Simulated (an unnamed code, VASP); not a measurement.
Given: the input of a run of VASP 6.6.1 on LiMg6Mo.

File run.py:

```python
from ase.calculators.vasp import Vasp
from ase.dft.bandgap import bandgap
from ase.io import read

atoms = read('LiMg6Mo.cif')
calc = Vasp(
    directory='calc',
    xc='lda',
    pp='LDA',
    setups='recommended',
    prec='Accurate',
    encut=520,
    ediff=1e-06,
    ismear=0,
    sigma=0.1,
    lreal=False,
    lasph=True,
    nelm=80,
    algo='Fast',
    isif=2,
    lwave=False,
    lcharg=False,
    kpts=[6, 5, 5],
    gamma=True,
    nbands=24,
)
atoms.calc = calc

print('energy (eV):', atoms.get_potential_energy())
print('free energy (eV):', atoms.get_potential_energy(force_consistent=True))
print('forces (eV/A):')
print(atoms.get_forces())
print('stress (eV/A^3, Voigt):', atoms.get_stress())
print('Fermi level (eV):', calc.get_fermi_level())
gap, top, bottom = bandgap(calc)
print('band gap (eV):', gap, 'from (spin, k, band)', top, 'to', bottom)
```

Contents of LiMg6Mo.cif:

```cif
data_LiMg6Mo
_cell_length_a 4.33937200
_cell_length_b 6.09851512
_cell_length_c 6.09851512
_cell_angle_alpha 88.49098510
_cell_angle_beta 90.00000000
_cell_angle_gamma 90.00000000
_space_group_name_H-M_alt 'P1'
_space_group_name_Hall 'P 1'
_space_group_IT_number 1
loop_
_space_group_symop_operation_xyz
'x,y,z'
loop_
_atom_site_label
_atom_site_type_symbol
_atom_site_symmetry_multiplicity
_atom_site_Wyckoff_symbol
_atom_site_fract_x
_atom_site_fract_y
_atom_site_fract_z
_atom_site_occupancy
Mo1 Mo 1 a 0.0000000000 0.1226350000 0.1226350000 1
Mg1 Mg 1 a 0.5000000000 0.3540820000 0.3540820000 1
Mg2 Mg 1 a 0.5000000000 0.8929720000 0.8929720000 1
Mg3 Mg 1 a 0.5000000000 0.3674410000 0.8804880000 1
Mg4 Mg 1 a 0.5000000000 0.8804880000 0.3674410000 1
Mg5 Mg 1 a 0.0000000000 0.1282850000 0.6225930000 1
Mg6 Mg 1 a 0.0000000000 0.6225930000 0.1282850000 1
Li1 Li 1 a 0.0000000000 0.6315080000 0.6315080000 1
```

Potentials or basis: VASP PAW LDA potentials, release 64 (Mo_sv, Mg, Li_sv).

Launch:

```console
$ python run.py
```

Q: Set up the same calculation for the unnamed code. Potentials there: unnamed-code PAW.

A: As run (the cutoff follows the program's own potentials):

File input.yaml:

```yaml
crystal:
  lattice:
    - [4.339372, 0.0, 0.0]
    - [0.0, 4.255142, 4.368713]
    - [0.0, -4.255142, 4.368713]
  atoms:
    - { symbol: Mo, position: [0.0, 0.122635, 0.122635] }
    - { symbol: Mg, position: [0.5, 0.354082, 0.354082] }
    - { symbol: Mg, position: [0.5, 0.892972, 0.892972] }
    - { symbol: Mg, position: [0.5, 0.367441, 0.880488] }
    - { symbol: Mg, position: [0.5, 0.880488, 0.367441] }
    - { symbol: Mg, position: [0.0, 0.128285, 0.622593] }
    - { symbol: Mg, position: [0.0, 0.622593, 0.128285] }
    - { symbol: Li, position: [0.0, 0.631508, 0.631508] }
hamiltonian:
  xc: lda
  pseudopotentials: { kind: paw }
kpoints:
  mp_grid: { grid: [6, 5, 5] }
scf:
  occupations: { method: gaussian, width: 0.1 }
output:
  forces: true
  stress: true
  eigenvalues: true
```

Potentials or basis: unnamed-code PAW.

Command:

```console
$ dft run input.yaml --threads 4 --pin off --max-ram 11264MiB --backend cpu --events-out ev --progress --plain --runs-dir out
```

Both were run:

|  | VASP | unnamed code | unnamed code less VASP |
| --- | --- | --- | --- |
| gap on the k mesh at the Fermi level (eV) | none | none | - |
| rms of the force components (eV/Å) | 0.058 | 0.058 | -0.0007 |

A gap of «none» marks a metal or a gap that the smearing closes. The two sets of potentials don't hold the same shells in valence.

Caveats: the PAW data sets come from PBE, with cores solved anew for the run's functional, which leaves a small shift of forces and pressure (unnamed code).

How long it took:

|  | VASP | unnamed code |
| --- | --- | --- |
| wall time | not given | 9.6 s |
| run on | 1 core | 4 threads |
| processor | Intel Xeon Platinum 8259CL (Skylake/Cascade Lake) | Intel Xeon at 2.7 GHz |
| launch command | `python run.py` | `dft run input.yaml --threads 4 --pin off --max-ram 11264MiB --backend cpu --events-out ev --progress --plain --runs-dir out` |

Each time is that of a single run on a host shared with other jobs, which can slow it. A time includes anything else that the run computed. The unnamed code was a development build.
